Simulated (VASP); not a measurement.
# Co3Ir (Pm-3m) in VASP: single point with r2SCAN

Aim: the single point of Co3Ir with r2SCAN.

Everything below comes from runs of VASP 6.6.1. Logs are shortened: lines on timing, memory, paths and dates and some standing lists are left out, and cuts for length are marked.

## Step 1: The cell of the first run

The structure is cubic, space group Pm-3m (No. 221). The conventional cell has a = 3.639 Å, b = 3.639 Å, c = 3.639 Å, α = 90.00°, β = 90.00°, γ = 90.00°. Within 3.4 Å of Co (site symmetry 4/mmm) lie 8 Co at 2.57 Å and 4 Ir at 2.57 Å. Within 3.4 Å of Ir (site symmetry m-3m) lie 12 Co at 2.57 Å.

## Step 2: Single point, r2SCAN, collinear spin, ferromagnetic start

File POSCAR:

```
Co3Ir
1.0
    3.6390158616      0.0000000000      0.0000000000
    0.0000000000      3.6390158616      0.0000000000
    0.0000000000      0.0000000000      3.6390158616
Co Ir
3 1
Direct
    0.0000000000      0.5000000000      0.5000000000
    0.5000000000      0.0000000000      0.5000000000
    0.5000000000      0.5000000000      0.0000000000
    0.0000000000      0.0000000000      0.0000000000
```

File INCAR.step1:

```
ALGO     = Normal         # electronic algorithm
EDIFF    = 1E-4           # SCF threshold, eV
ENCUT    = 520            # plane-wave cutoff, eV
GGA      = PE             # functional
ISMEAR   = 0              # smearing method
ISPIN    = 2              # spin polarisation
LASPH    = T              # aspherical terms in the spheres
LCHARG   = F              # write CHGCAR
LMAXMIX  = 4              # l up to which the mixer works
LREAL    = F              # projectors in reciprocal space
LWAVE    = T              # write WAVECAR
MAGMOM   = 2.35 2.35 2.35 0.92 # initial moments
NBANDS   = 30             # bands
NELM     = 150            # most SCF steps
PREC     = Accurate       # precision mode
SIGMA    = 0.1            # smearing width, eV
```

File INCAR.step2:

```
ALGO     = Normal         # electronic algorithm
EDIFF    = 1E-6           # SCF threshold, eV
ENCUT    = 520            # plane-wave cutoff, eV
ISIF     = 2              # what is computed and relaxed
ISMEAR   = 0              # smearing method
ISPIN    = 2              # spin polarisation
ISTART   = 1            
LASPH    = T              # aspherical terms in the spheres
LCHARG   = F              # write CHGCAR
LMAXMIX  = 4              # l up to which the mixer works
LMIXTAU  = T            
LORBIT   = 11             # projections on sites
LREAL    = F              # projectors in reciprocal space
LWAVE    = F              # write WAVECAR
MAGMOM   = 2.35 2.35 2.35 0.92 # initial moments
METAGGA  = R2SCAN         # meta-GGA
NBANDS   = 30             # bands
NELM     = 150            # most SCF steps
PREC     = Accurate       # precision mode
SIGMA    = 0.1            # smearing width, eV
```

File KPOINTS:

```
k-points
0
Gamma
  12 12 12
```

Potentials or basis: VASP PAW PBE potentials, release 64 (Co, Ir).

The run is started by

```console
> cat potpaw_PBE.64/Co/POTCAR potpaw_PBE.64/Ir/POTCAR > POTCAR
> cp INCAR.step1 INCAR
> mpirun -np 1 vasp_std > vasp.out
> cp INCAR.step2 INCAR
> mpirun -np 1 vasp_std > vasp.out
```

OUTCAR:

```text
EDIFF = 1E-6
   ENCUT = 520
   ISIF = 2
   ISMEAR = 0
   ISPIN = 2
   ISTART = 1
   LASPH = T
   LORBIT = 11
   LREAL = F
   METAGGA = R2SCAN
   NELM = 150
   PREC = Accurate

 ion  position               nearest neighbor table
   1  0.000  0.500  0.500-   2 2.57   3 2.57   4 2.57   3 2.57   4 2.57   2 2.57   4 2.57   4 2.57
                             2 2.57   3 2.57   3 2.57   2 2.57
   2  0.500  0.000  0.500-   1 2.57   3 2.57   4 2.57   3 2.57   4 2.57   1 2.57   3 2.57   3 2.57
                             1 2.57   4 2.57   4 2.57   1 2.57
   3  0.500  0.500  0.000-   1 2.57   2 2.57   4 2.57   1 2.57   2 2.57   2 2.57   4 2.57   2 2.57
                             1 2.57   4 2.57   1 2.57   4 2.57
   4  0.000  0.000  0.000-   1 2.57   2 2.57   3 2.57   1 2.57   2 2.57   1 2.57   3 2.57   1 2.57
                             2 2.57   3 2.57   2 2.57   3 2.57

  LATTYP: Found a simple cubic cell.
 ALAT       =     3.6390158616

  Lattice vectors:

 A1 = (   3.6390158616,   0.0000000000,   0.0000000000)
 A2 = (   0.0000000000,   3.6390158616,   0.0000000000)
 A3 = (   0.0000000000,   0.0000000000,   3.6390158616)

Analysis of symmetry for initial positions (statically):
=====================================================================
 Subroutine PRICEL returns:
 Original cell was already a primitive cell.

 Routine SETGRP: Setting up the symmetry group for a
 simple cubic supercell.

 Subroutine GETGRP returns: Found 48 space group operations
 (whereof 48 operations were pure point group operations)
 out of a pool of 48 trial point group operations.

The static configuration has the point symmetry O_h .

Analysis of symmetry for dynamics (positions and initial velocities):
=====================================================================
 Subroutine PRICEL returns:
 Original cell was already a primitive cell.

 Routine SETGRP: Setting up the symmetry group for a
 simple cubic supercell.

 Subroutine GETGRP returns: Found 48 space group operations
 (whereof 48 operations were pure point group operations)
 out of a pool of 48 trial point group operations.

The dynamic configuration has the point symmetry O_h .

Analysis of structural, dynamic, and magnetic symmetry:
=====================================================================
 Subroutine PRICEL returns:
 Original cell was already a primitive cell.

 Routine SETGRP: Setting up the symmetry group for a
 simple cubic supercell.

 Subroutine GETGRP returns: Found 48 space group operations
[... 135 lines left out ...]
   IVDW    =     0    specifies the selected vdW correction
   LEPSILON=     F    determine dielectric tensor
   LRPA    =     F    only Hartree local field effects (RPA)
 spin polarized calculation
 Gauss-broadening in eV      SIGMA  =   0.10
  energy-cutoff  :      520.00
  volume of cell :       48.19
 maximum number of plane-waves:      1328
 NGX is ok and might be reduce to    28
   NGX = 13   NGY = 13   NGZ = 13

 number of electron      35.9999999 magnetization       6.9425362

 Free energy of the ion-electron system (eV)
  ---------------------------------------------------
  ext. energy  EPLUGINS =         0.00000000
  ---------------------------------------------------
  free energy    TOTEN  =       -92.02820807 eV

  energy without entropy =      -92.01316519  energy(sigma->0) =      -92.02068663

 E-fermi :   9.9115     XC(G=0): -14.6345

 val. band max:        9.9030006950   @ k =   0.4167   0.2500   0.0000
 cond. band min:       9.9125983671   @ k =   0.2500   0.0000   0.0000
 fundamental gap:      0.0095976721
 Fermi energy:         9.9115267559

 spin component 1

 k-point     1 :       0.0000    0.0000    0.0000
  band No.  band energies     occupation
      1      -0.0607      1.00000
      2       2.9372      1.00000
      3       2.9372      1.00000
      4       3.9192      1.00000
      5       4.0513      1.00000
      6       4.0513      1.00000
[... 781 lines left out ...]
     29      23.6864      0.00000
     30      24.0929      0.00000

 [... further k-points ...]

 spin component 2

 k-point     1 :       0.0000    0.0000    0.0000
  band No.  band energies     occupation
      1      -0.3065      1.00000
      2       4.2894      1.00000
      3       4.2894      1.00000
      4       5.2578      1.00000
      5       5.2580      1.00000
      6       5.2580      1.00000
[... 781 lines left out ...]
     29      24.2832      0.00000
     30      24.7870      0.00000

 [... further k-points ...]

------------------------ aborting loop because EDIFF is reached ----------------------------------------

  FORCE on cell =-STRESS in cart. coord.  units (eV):
  Direction    XX          YY          ZZ          XY          YZ          ZX
  --------------------------------------------------------------------------------------
  -------------------------------------------------------------------------------------
  Total        0.0912165      0.0912165      0.0912165     -0.0000000     -0.0000000      0.0000000
  in kB        3.0327195      3.0327195      3.0327195     -0.0000000     -0.0000000      0.0000000
  external PRESSURE =       3.0327195 kB  Pullay stress =       0.0000000 kB

 VOLUME and BASIS-vectors are now :
 -----------------------------------------------------------------------------
  energy-cutoff  :      520.00
  volume of cell :       48.19
      direct lattice vectors                 reciprocal lattice vectors
     3.639015862  0.000000000  0.000000000     0.274799572  0.000000000  0.000000000
     0.000000000  3.639015862  0.000000000     0.000000000  0.274799572  0.000000000
     0.000000000  0.000000000  3.639015862     0.000000000  0.000000000  0.274799572

 POSITION                                       TOTAL-FORCE (eV/Angst)
 -----------------------------------------------------------------------------------
      0.00000      1.81951      1.81951         0.000000      0.000000      0.000000
      1.81951      0.00000      1.81951         0.000000      0.000000      0.000000
      1.81951      1.81951      0.00000         0.000000      0.000000      0.000000
      0.00000      0.00000      0.00000         0.000000      0.000000      0.000000
 -----------------------------------------------------------------------------------
    total drift:                                0.000000      0.000000      0.000000

  FREE ENERGIE OF THE ION-ELECTRON SYSTEM (eV)
  ---------------------------------------------------
  free  energy   TOTEN  =       -92.0282080669 eV

  energy  without entropy=      -92.0131651883  energy(sigma->0) =      -92.02068663

 total charge

# of ion       s       p       d       tot
------------------------------------------
    1        0.486   0.549   7.166   8.201
    2        0.486   0.549   7.166   8.201
    3        0.486   0.549   7.166   8.201
    4        0.722   0.682   7.071   8.475
--------------------------------------------------
tot          2.179   2.331  28.568  33.077

 magnetization (x)

# of ion       s       p       d       tot
------------------------------------------
    1        0.008  -0.031   2.110   2.087
    2        0.008  -0.031   2.110   2.087
    3        0.008  -0.031   2.110   2.087
    4       -0.006  -0.067   0.927   0.854
--------------------------------------------------
tot          0.017  -0.161   7.258   7.114
```

OUTCAR.step1:

```text
EDIFF = 1E-4
   ENCUT = 520
   GGA = PE
   ISMEAR = 0
[... 1838 lines left out ...]
      0.00000      1.81951      1.81951         0.000000      0.000000      0.000000
      1.81951      0.00000      1.81951         0.000000      0.000000      0.000000
      1.81951      1.81951      0.00000         0.000000      0.000000      0.000000
      0.00000      0.00000      0.00000         0.000000      0.000000      0.000000
 -----------------------------------------------------------------------------------
    total drift:                                0.000000      0.000000      0.000000

  FREE ENERGIE OF THE ION-ELECTRON SYSTEM (eV)
  ---------------------------------------------------
  free  energy   TOTEN  =       -29.7896205118 eV

  energy  without entropy=      -29.7614606373  energy(sigma->0) =      -29.77554057
```

It took 6.9 min on 1 thread of Intel Xeon 6975P-C (Granite Rapids), shared host; peak memory 0.31 GiB.

What came out:

```
Free energy                                           : -92.0282 eV
Pressure                                              : 0.3 GPa
Net moment                                            : 6.94 μB per cell
Site moments                                          : Co +2.09; Ir +0.85 μB
Valence electrons inside the program's atomic spheres : Co 8.20; Ir 8.47
```

Caveat: the PAW data sets were made with another functional, which shifts forces and pressure a little; spin-orbit coupling is left out, which moves the levels of the heavy elements.
